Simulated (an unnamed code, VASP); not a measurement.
# C125N2 in two plane-wave programs

Wanted: the spread between two codes on one cell, functional and k mesh. Of the first pair: The structure shown is the start of the unnamed-code relaxation below; VASP solves that cell, so the two are compared at the walk's first step.

Method: plane waves, with VASP 6.6.1 beside it; r2SCAN, in the unnamed code.

## (1) Starting point

The cell holds 127 atoms: 125 C and 2 N. Cell: a = 10.070 Å, b = 10.070 Å, c = 10.070 Å, α = 60.0°, β = 60.0°, γ = 60.0°. It derives from C (C (Fd-3m)). Nearest the centre at fractional (0.396, 0.396, 0.479): N127 at 1.29 Å, N126 at 1.31 Å, C72 at 1.94 Å, C48 at 1.96 Å, C12 at 2.13 Å, C14 at 2.14 Å, C36 at 2.14 Å, C38 at 2.15 Å. The cell carries charge −1.

## (2) the unnamed code: relaxation, r2SCAN

The unnamed code runs on its default PAW (the set named soft_2) files.

The two programs are compared at the cell with which this relaxation starts, whose forces are those of its first step.

input.yaml

```yaml
relax:
  f_tol: 0.02
  max_steps: 80
  random_displacement: { amplitude: 0.02, seed: 841 }
crystal:
  lattice:
    - [0.0, 7.12053982, 7.12053982]
    - [7.12053982, 0.0, 7.12053982]
    - [7.12053982, 7.12053982, 0.0]
  atoms:
    - { symbol: C, position: [0.125, 0.125, 0.125] }
    - { symbol: C, position: [0.1875, 0.1875, 0.1875] }
    - { symbol: C, position: [0.125, 0.125, 0.375] }
    - { symbol: C, position: [0.1875, 0.1875, 0.4375] }
    - { symbol: C, position: [0.125, 0.125, 0.625] }
    - { symbol: C, position: [0.1875, 0.1875, 0.6875] }
    - { symbol: C, position: [0.125, 0.125, 0.875] }
    - { symbol: C, position: [0.1875, 0.1875, 0.9375] }
    - { symbol: C, position: [0.125, 0.375, 0.125] }
    - { symbol: C, position: [0.1875, 0.4375, 0.1875] }
    - { symbol: C, position: [0.125, 0.375, 0.375] }
    - { symbol: C, position: [0.1875, 0.4375, 0.4375] }
    - { symbol: C, position: [0.125, 0.375, 0.625] }
    - { symbol: C, position: [0.1875, 0.4375, 0.6875] }
    - { symbol: C, position: [0.125, 0.375, 0.875] }
    - { symbol: C, position: [0.1875, 0.4375, 0.9375] }
    - { symbol: C, position: [0.125, 0.625, 0.125] }
    - { symbol: C, position: [0.1875, 0.6875, 0.1875] }
    - { symbol: C, position: [0.125, 0.625, 0.375] }
    - { symbol: C, position: [0.1875, 0.6875, 0.4375] }
    - { symbol: C, position: [0.125, 0.625, 0.625] }
    - { symbol: C, position: [0.1875, 0.6875, 0.6875] }
    - { symbol: C, position: [0.125, 0.625, 0.875] }
    - { symbol: C, position: [0.1875, 0.6875, 0.9375] }
    - { symbol: C, position: [0.125, 0.875, 0.125] }
    - { symbol: C, position: [0.1875, 0.9375, 0.1875] }
    - { symbol: C, position: [0.125, 0.875, 0.375] }
    - { symbol: C, position: [0.1875, 0.9375, 0.4375] }
    - { symbol: C, position: [0.125, 0.875, 0.625] }
    - { symbol: C, position: [0.1875, 0.9375, 0.6875] }
[... 12 lines left out ...]
    - { symbol: "N", position: [0.375, 0.375, 0.375] }
    - { symbol: "N", position: [0.375, 0.375, 0.625] }
[... 75 lines left out ...]
    - { symbol: C, position: [0.875, 0.875, 0.125] }
    - { symbol: C, position: [0.9375, 0.9375, 0.1875] }
    - { symbol: C, position: [0.875, 0.875, 0.375] }
    - { symbol: C, position: [0.9375, 0.9375, 0.4375] }
    - { symbol: C, position: [0.875, 0.875, 0.625] }
    - { symbol: C, position: [0.9375, 0.9375, 0.6875] }
    - { symbol: C, position: [0.875, 0.875, 0.875] }
    - { symbol: C, position: [0.9375, 0.9375, 0.9375] }
total_charge: -1
basis:
  ecutwfc: 500
  xc_grid: 2
hamiltonian:
  xc: r2scan
kpoints:
  mp_grid: { grid: [1, 1, 1], shift: [0.25, 0.25, 0.25] }
magnetization:
  spin_polarized: true
  initial_magnetization: 1
  spin_locking: { lock_magnetization: hard }
scf:
  occupations: { method: fermi_dirac, width: 0.01 }
  max_iter: 120
output:
  forces: true
checkpoint:
  write: "../relax.run"
  compress: false
  write_wavefunctions: true
  write_every: 100000
```

Command:

```console
> dft run input.yaml --threads 2 --pin off --max-ram 4710MiB --backend cpu --events-out ev --progress --plain --runs-dir out
```

Numbers of over 12 decimals in the logs are rounded to 6 here.

The program printed:

```text
Warning: This run holds its total moment fixed (magnetization.spin_locking.lock_magnetization: hard) and mixes its density by anderson or broyden (scf.mixing.algorithm, typed or taken by auto). Slabs with a fixed moment have converged under broyden above another state at the same moment, at the default mixing steps and at smaller ones, and under scf.lower_state_search: standard, light or off a state that such a mixer [...]
Engine: dft, aarch64-unknown-linux-gnu
Pseudopotentials: kind: paw
Pseudopotential: C, paw, valence charge 4, recommended cutoff 500 eV (meta_gga), C.paw
Pseudopotential: N, paw, valence charge 5, recommended cutoff 500 eV (meta_gga), N.paw
Functional definition: r2SCAN
  parameter k0 = 0.174
  parameter k1 = 0.065
  parameter a1 = 4.9479
  exchange = r2scan_x(k0 = k0, k1 = k1, a1 = a1)
  correlation = r2scan_c
Crystal: 127 atoms, lattice volume = 722.052 Å³
Basis set: ecut = 500 eV, 18197 PW (Γ), exchange–correlation on 150×150×150 points (8 copies of the dense FFT grid, shifted against one another)
Bands: 383, of which v1, the nominal top of the filled ones, is band 256 counted from 1 (255 counted from 0)
Symmetry: 1 space group operations
k-points: 1
Non-local potential: C, projectors of the file, l = 0: 2, l = 1: 2, l = 2: 1
Non-local potential: N, projectors of the file, l = 0: 2, l = 1: 2, l = 2: 1
PAW form: soft (Blöchl's): semilocal exchange-correlation on the pseudo side does not see the compensation charge
PAW frozen core: C, regenerated for the run's functional (the file was generated under x = pbe(κ = 0.804, μ = 0.219515), c = pbe(β = 0.066725))
PAW frozen core: N, regenerated for the run's functional (the file was generated under x = pbe(κ = 0.804, μ = 0.219515), c = pbe(β = 0.066725))
PAW one-centre angular grid: C, 302 points (default); XC on 239 of its mesh's 2573 points in the sphere
PAW one-centre angular grid: N, 302 points (default); XC on 160 Gauss nodes
Initial density: superposition of atomic densities (chi_scale 0.1, normalization cell, long waves kept (reshape's long-wave potential 0.33 eV rms))
Starting moments: Σ|m| = 1 μB on 127 of 127 sites
Initial wavefunctions: pseudopotential atomic-orbital guess
Functional: x = r2scan, c = r2scan; τ floored in thin density (d = 2e-4 eV/Å³)
SCF iter   1: F=—  HF=-32198.104175 eV  |F-HF|=—  |Δ(HF+E_count)|=         —  Δρ=6.98e-2 (↑6.98e-2 ↓6.92e-2)  dr2=9.96e1  dr2_τ=7.64e0  dr2_m=2.46e-1  M=1.000 μB ∫|m|=1.003 μB  β_m=1.20  ethr=3.10e-3  ⟨swp⟩=7.0  Hψ=3360  notcnv=0  defer=82
preconditioner: auto → Resta (q_TF=auto, 2.576 Å⁻¹)  ε∞=4.0  [insulator: Δε(μ)=0.668 eV  Ē_g=18.090 eV  σ=0.010 eV  W_gap=1.00  n_scr=180 (ndim 8)  ℏωp=31.2 eV  f_vac=0.000  D(μ)=0.00/eV (n_scr^D=0)  ε∞_Penn≈4.0]
spin=Collinear: Resta preconditioning applied to the charge; magnetization (m = ρ↑ − ρ↓) channel mixes plain (no charge-response kernel on spin).
SCF iter   2: F=—  HF=-32193.210821 eV  |F-HF|=—  |Δ(HF+E_count)|=    4.89e0  Δρ=5.09e-2 (↑5.09e-2 ↓5.08e-2)  dr2=5.37e1  dr2_τ=2.71e-1  dr2_m=5.77e-3  M=1.000 μB ∫|m|=1.183 μB  β_m=1.20  ethr=3.10e-3  ⟨swp⟩=3.5  Hψ=1415  notcnv=0  defer=242  κ⁻¹=1.0e0(r=1)
SCF iter   3: F=—  HF=-32188.034870 eV  |F-HF|=—  |Δ(HF+E_count)|=    5.18e0  Δρ=2.14e-2 (↑2.13e-2 ↓2.14e-2)  dr2=9.73e0  dr2_τ=5.23e-2  dr2_m=8.30e-3  M=1.000 μB ∫|m|=1.294 μB  β_m=1.20  ethr=3.10e-3  ⟨swp⟩=3.5  Hψ=1415  notcnv=0  defer=239  κ⁻¹=1.9e-1(r=2)
SCF iter   4: F=—  HF=-32186.685252 eV  |F-HF|=—  |Δ(HF+E_count)|=    1.35e0  Δρ=5.06e-3 (↑5.06e-3 ↓5.03e-3)  dr2=4.40e-1  dr2_τ=6.59e-3  dr2_m=3.19e-3  M=1.000 μB ∫|m|=1.279 μB  β_m=1.20  ethr=1.90e-3  ⟨swp⟩=3.5  Hψ=1410  notcnv=0  defer=239  κ⁻¹=2.7e-3(r=3)
SCF iter   5: F=—  HF=-32186.988979 eV  |F-HF|=—  |Δ(HF+E_count)|=   3.04e-1  Δρ=2.12e-3 (↑2.11e-3 ↓2.12e-3)  dr2=4.39e-2  dr2_τ=1.45e-3  dr2_m=3.00e-3  M=1.000 μB ∫|m|=1.218 μB  β_m=1.20  ethr=8.61e-5  ⟨swp⟩=3.0  Hψ=966  notcnv=0  defer=239  κ⁻¹=5.2e-4(r=4)
SCF iter   6: F=—  HF=-32187.045034 eV  |F-HF|=—  |Δ(HF+E_count)|=   5.61e-2  Δρ=1.20e-3 (↑1.08e-3 ↓1.20e-3)  dr2=1.46e-2  dr2_τ=4.13e-4  dr2_m=6.80e-4  M=1.000 μB ∫|m|=1.236 μB  β_m=1.20  ethr=8.60e-6  ⟨swp⟩=3.5  Hψ=1322  notcnv=0  defer=239  κ⁻¹=2.5e-4(r=5)
SCF iter   7: F=—  HF=-32187.052821 eV  |F-HF|=—  |Δ(HF+E_count)|=   7.79e-3  Δρ=8.91e-4 (↑7.52e-4 ↓8.91e-4)  dr2=1.03e-2  dr2_τ=1.81e-4  dr2_m=2.26e-4  M=1.000 μB ∫|m|=1.238 μB  β_m=1.20  ethr=2.85e-6  ⟨swp⟩=3.0  Hψ=885  notcnv=0  defer=239  κ⁻¹=3.0e-5(r=6)
[...]
- { symbol: C, position: [0.192895, 0.684077, 0.436670] }
    - { symbol: C, position: [0.128148, 0.622833, 0.624319] }
    - { symbol: C, position: [0.187951, 0.686827, 0.687418] }
    - { symbol: C, position: [0.124876, 0.624724, 0.875223] }
    - { symbol: C, position: [0.187424, 0.687240, 0.937867] }
    - { symbol: C, position: [0.124918, 0.874585, 0.125550] }
    - { symbol: C, position: [0.187589, 0.937008, 0.188027] }
    - { symbol: C, position: [0.124617, 0.874354, 0.375587] }
    - { symbol: C, position: [0.187587, 0.936983, 0.437784] }
    - { symbol: C, position: [0.124889, 0.874557, 0.625095] }
    - { symbol: C, position: [0.187297, 0.937216, 0.687805] }
    - { symbol: C, position: [0.124843, 0.874709, 0.875288] }
    - { symbol: C, position: [0.187312, 0.937218, 0.938034] }
    - { symbol: C, position: [0.374757, 0.124447, 0.125506] }
    - { symbol: C, position: [0.437136, 0.187112, 0.187750] }
    - { symbol: C, position: [0.374464, 0.123769, 0.375513] }
    - { symbol: C, position: [0.434138, 0.191415, 0.434968] }
    - { symbol: C, position: [0.373438, 0.128721, 0.624005] }
    - { symbol: C, position: [0.434128, 0.191126, 0.690014] }
    - { symbol: C, position: [0.374450, 0.123657, 0.876550] }
    - { symbol: C, position: [0.437144, 0.187100, 0.938489] }
    - { symbol: C, position: [0.374657, 0.374758, 0.124417] }
    - { symbol: C, position: [0.434623, 0.434723, 0.191479] }
    - { symbol: N, position: [0.369163, 0.369264, 0.369937] }
    - { symbol: N, position: [0.368915, 0.369017, 0.642510] }
    - { symbol: C, position: [0.434631, 0.434732, 0.689728] }
[...]
- { symbol: C, position: [0.874784, 0.874886, 0.125360] }
    - { symbol: C, position: [0.937361, 0.937463, 0.187925] }
    - { symbol: C, position: [0.874973, 0.875075, 0.375258] }
    - { symbol: C, position: [0.937539, 0.937640, 0.437606] }
    - { symbol: C, position: [0.874982, 0.875083, 0.624779] }
    - { symbol: C, position: [0.937346, 0.937447, 0.687627] }
    - { symbol: C, position: [0.874777, 0.874877, 0.875105] }
    - { symbol: C, position: [0.937302, 0.937404, 0.937834] }
```

Wall time 16 min (2 threads of Arm Neoverse V1, shared host); peak memory 3.7 GiB.

The column dr2 measures how far the density is from self-consistency, as an energy; F and HF (Harris–Foulkes) agree once it is small.

## (3) VASP: single point, r2SCAN, start cell, pair 1

The same cell, functional, mesh and smearing now go to VASP, with its own data sets.

Lines of VASP's logs that name or quote its potential files are left out.

INCAR

```
SYSTEM = C125N2
PREC = Accurate
ENCUT = 580
EDIFF = 1E-06
NELM = 200
ISMEAR = -1
SIGMA = 0.01
LREAL = Auto
ALGO = Normal
METAGGA = R2SCAN
LASPH = .TRUE.
NELECT = 511
NBANDS = 352
ISPIN = 2
MAGMOM = 0 -0 0 -0 0 -0 0 -0 0 -0 0 0 0 0 0 -0 0 -0 0 -0 0 -0 0 -0 0 -0 0.02 -0 0 -0 0 -0 0 -0 0 0 0 0 0 -0 0 -0 -0 0 -0 0 -0.01 0.2 -0.01 0 -0 0 -0 0.01 -0 0.01 0 0 -0 0 0 0 -0 0 -0 0 -0 0 -0 0 -0.01 0.2 -0.01 0 -0 0 -0 0.01 -0 0.01 -0 0 0 0 -0 0 -0 0 -0 0 -0 0 -0 0 -0 0.02 -0 0 -0 0 -0 0.01 -0 0.01 0 0 -0 0 0 0 -0 0 -0 0 -0 0 -0 0 -0 -0 0.01 -0 -0 0 -0 -0 -0
LORBIT = 11
LWAVE = .FALSE.
LCHARG = .FALSE.
ISIF = 2
ISYM = 0
NUPDOWN = 1
GGA_COMPAT = .FALSE.
LMIXTAU = .TRUE.
NCORE = 4
```

POSCAR

```
C125N2
1.0
    0.0000000000      7.1205398235      7.1205398235
    7.1205398235      0.0000000000      7.1205398235
    7.1205398235      7.1205398235      0.0000000000
C N
125 2
Direct
    0.1233981583      0.1260497831      0.1238496690
    0.1861773872      0.1860167253      0.1888631387
[... 1 atom line left out ...]
    0.1871584926      0.1894716599      0.4355542665
    0.1271730827      0.1252989271      0.6236576313
    0.1884953295      0.1873476637      0.6888840764
    0.1252627641      0.1263487772      0.8757276351
    0.1893781979      0.1854192284      0.9376777836
[... 2 atom lines left out ...]
    0.1245909751      0.3772779967      0.3746923781
    0.1867283286      0.4387703148      0.4389173542
    0.1227837385      0.3760679059      0.6263414868
    0.1890561016      0.4379472031      0.6877753122
    0.1238293756      0.3742918467      0.8744811706
[... 2 atom lines left out ...]
    0.1870554808      0.6893558805      0.1880693084
    0.1252828468      0.6227973735      0.3767064810
    0.1878227681      0.6854256308      0.4373889589
    0.1250433987      0.6266021412      0.6255855048
    0.1867876640      0.6855850990      0.6891765402
[... 12 atom lines left out ...]
    0.3734528654      0.1267312623      0.3760217717
    0.4394678041      0.1878718515      0.4355745599
    0.3769714890      0.1252122061      0.6230213734
    0.4366067148      0.1869507836      0.6899167229
    0.3738449002      0.1242523070      0.8773980140
[... 1 atom line left out ...]
    0.3767880058      0.3749263491      0.1228745322
    0.4352319595      0.4386746760      0.1874270116
    0.4382127026      0.4351789438      0.6877124658
    0.3738814143      0.3751528067      0.8772362285
[... 1 atom line left out ...]
    0.3727079078      0.6250925647      0.1264223672
    0.4395835958      0.6859087402      0.1879227605
    0.3757854132      0.6267225675      0.3729843616
    0.4373481614      0.6868366895      0.4360242449
    0.3735879675      0.6246480057      0.6244301851
[... 8 atom lines left out ...]
    0.4381542801      0.9364517530      0.6894696360
[... 3 atom lines left out ...]
    0.6858333246      0.1890031561      0.1863904329
    0.6229513646      0.1252730863      0.3768981098
    0.6871272574      0.1886099977      0.4388986056
    0.6237913290      0.1235635249      0.6256643612
    0.6888378018      0.1884899226      0.6874339757
[... 2 atom lines left out ...]
    0.6273359339      0.3735831223      0.1245060799
    0.6873360196      0.4366440715      0.1861919929
    0.6242075896      0.3755963826      0.3769535831
    0.6887340176      0.4370149002      0.4388358295
    0.6234806082      0.3764307997      0.6237158432
[... 3 atom lines left out ...]
    0.6238014406      0.6270653786      0.1255182925
[... 1 atom line left out ...]
    0.6266241901      0.6246996169      0.3758017743
[... 26 atom lines left out ...]
    0.9386458984      0.4365443600      0.6857249058
[... 18 atom lines left out ...]
    0.3740054920      0.3754001896      0.3734855876
    0.3766803594      0.3760882695      0.6237711761
```

KPOINTS

```
Points of the shifted mesh
1
Reciprocal
 0.2500000000  0.2500000000  0.2500000000 1
```

The projector-augmented-wave data sets are C and N (PBE family, release 64).

Command:

```console
> mpirun -np 16 vasp_std
```

The program printed:

```text
[banner, memory and clock lines left out]
running   16 mpi-ranks, on    1 nodes
[...]
|                                                                             |
|               ----> ADVICE to this user running VASP <----                  |
|                                                                             |
|     You enforced a specific xc type in the INCAR file but a different       |
|     [... a line on the potential file left out ...]
|     I HOPE YOU KNOW WHAT YOU ARE DOING!                                     |
|                                                                             |

 LDA part: xc-table for (None), standard interpolation
 POSCAR, INCAR and KPOINTS ok, starting setup
[...]
entering main loop
       N       E                     dE             d eps       ncg     rms          rms(c)
DAV:   1     0.165787547386E+04    0.16579E+04   -0.29864E+05  1408   0.161E+03
DAV:   2    -0.121099811223E+04   -0.28689E+04   -0.27044E+04  1704   0.307E+02
DAV:   3    -0.137022861802E+04   -0.15923E+03   -0.15731E+03  1776   0.679E+01
DAV:   4    -0.137335880951E+04   -0.31302E+01   -0.31158E+01  1760   0.945E+00
DAV:   5    -0.137342899630E+04   -0.70187E-01   -0.70040E-01  1760   0.136E+00BRMIX: very serious problems
 the old and the new charge density differ
 old charge density:   510.00000 new  511.00000
    0.416E+01
DAV:   6    -0.129002179503E+04    0.83407E+02   -0.31416E+01  1608   0.998E+00    0.303E+01
DAV:   7    -0.118169240517E+04    0.10833E+03   -0.95941E+00  1680   0.721E+00    0.787E+00
DAV:   8    -0.122116577184E+04   -0.39473E+02   -0.27503E+01  1552   0.950E+00    0.636E+00
DAV:   9    -0.121865902708E+04    0.25067E+01   -0.11684E+00  1648   0.239E+00    0.579E+00
[...]
DAV:  19    -0.122381743844E+04   -0.40366E-05   -0.12760E-05  1648   0.813E-03    0.189E-03
DAV:  20    -0.122381744858E+04   -0.10143E-04   -0.32538E-06  1312   0.430E-03    0.227E-03
DAV:  21    -0.122381744843E+04    0.15669E-06   -0.27777E-07   896   0.130E-03
   1 F= -.12238174E+04 E0= -.12238174E+04  d E =-.594016E-13  mag=     1.0000
```

Hardware: 16 MPI ranks of AMD EPYC 7R43 (Zen 3), shared host.

Parts of OUTCAR (step 3):

```text
 magnetization (x)
# of ion       s       p       d       tot
------------------------------------------
    1        0.000   0.002   0.000   0.002
    2       -0.000  -0.000   0.000  -0.000
    3        0.000   0.002   0.000   0.002
    4       -0.000  -0.000   0.000  -0.000
    5        0.000   0.000   0.000   0.000
    6       -0.000  -0.000   0.000  -0.000
[...]
125       -0.000  -0.000   0.000  -0.000
  126       -0.002   0.000   0.000  -0.001
  127       -0.001   0.001   0.000  -0.001
--------------------------------------------------
tot          0.101   0.561   0.000   0.662
```

The cell is charged against a uniform background.

The run ends at a pressure of 3.50 GPa, with forces up to 3.7 eV/Å.

## (4) Differences

Known differences besides the potentials themselves: VASP starts from the moments at which the unnamed code ended; VASP keeps PBE cores, the unnamed code makes them for the functional; the cutoff is 500 eV in the unnamed code and 580 eV in VASP (PREC = Accurate, projectors in real space). Total energies have different zeros and are not compared.

Forces on 7 of the 127 atoms, those with the largest forces and the largest differences (eV/Å; atoms numbered as in POSCAR):

```
atom         unnamed x, y, z            VASP x, y, z
 C12    -1.918, 0.457, 0.217    -1.912, 0.469, 0.216
 C36   1.363, -1.405, -0.178   1.372, -1.401, -0.175
 C48    0.804, -0.822, 1.524    0.786, -0.806, 1.492
 C71    1.785, 1.520, -0.182    1.797, 1.523, -0.183
 C72    -1.554, 0.620, 2.218    -1.537, 0.594, 2.199
N126  -1.378, -1.277, -1.547  -1.363, -1.263, -1.536
N127    1.659, 1.774, -2.768    1.638, 1.757, -2.758
```

The forces differ by 6.3 meV/Å r.m.s., which is 0.9 % of the r.m.s. force of 0.689 eV/Å (both taken over all components). Moments aren't recorded for both runs of this pair, so they may hold unlike magnetic states. The cell carries a charge of -1 e against a uniform background, so its pressure also hangs on how the neutralising background is counted, and in a defect's cell a gap may be the spacing between its levels.

## (5) the unnamed code: relaxation, r2SCAN

This run makes the geometry at which the two programs are then compared.

The structure compared here is the end of the unnamed-code relaxation.

This is the run of step 2 again, met here at its other cell.

(Continued in part 2 of 2.)

[Lines on the potential files, build, host, timing and source positions are cut from VASP's logs without a mark.]

[Logs are printed without paths, hosts, clocks, repeated set-up lines and the standing remarks that a program may print on its own settings, such as how far it seeks lower states.]

[Hosts, paths, dates, database ids (printed as entryN), source tags and the programs' standing remarks are cut or masked in the printed files.]

[VASP runs that did not converge can be left out without a line of their own.]
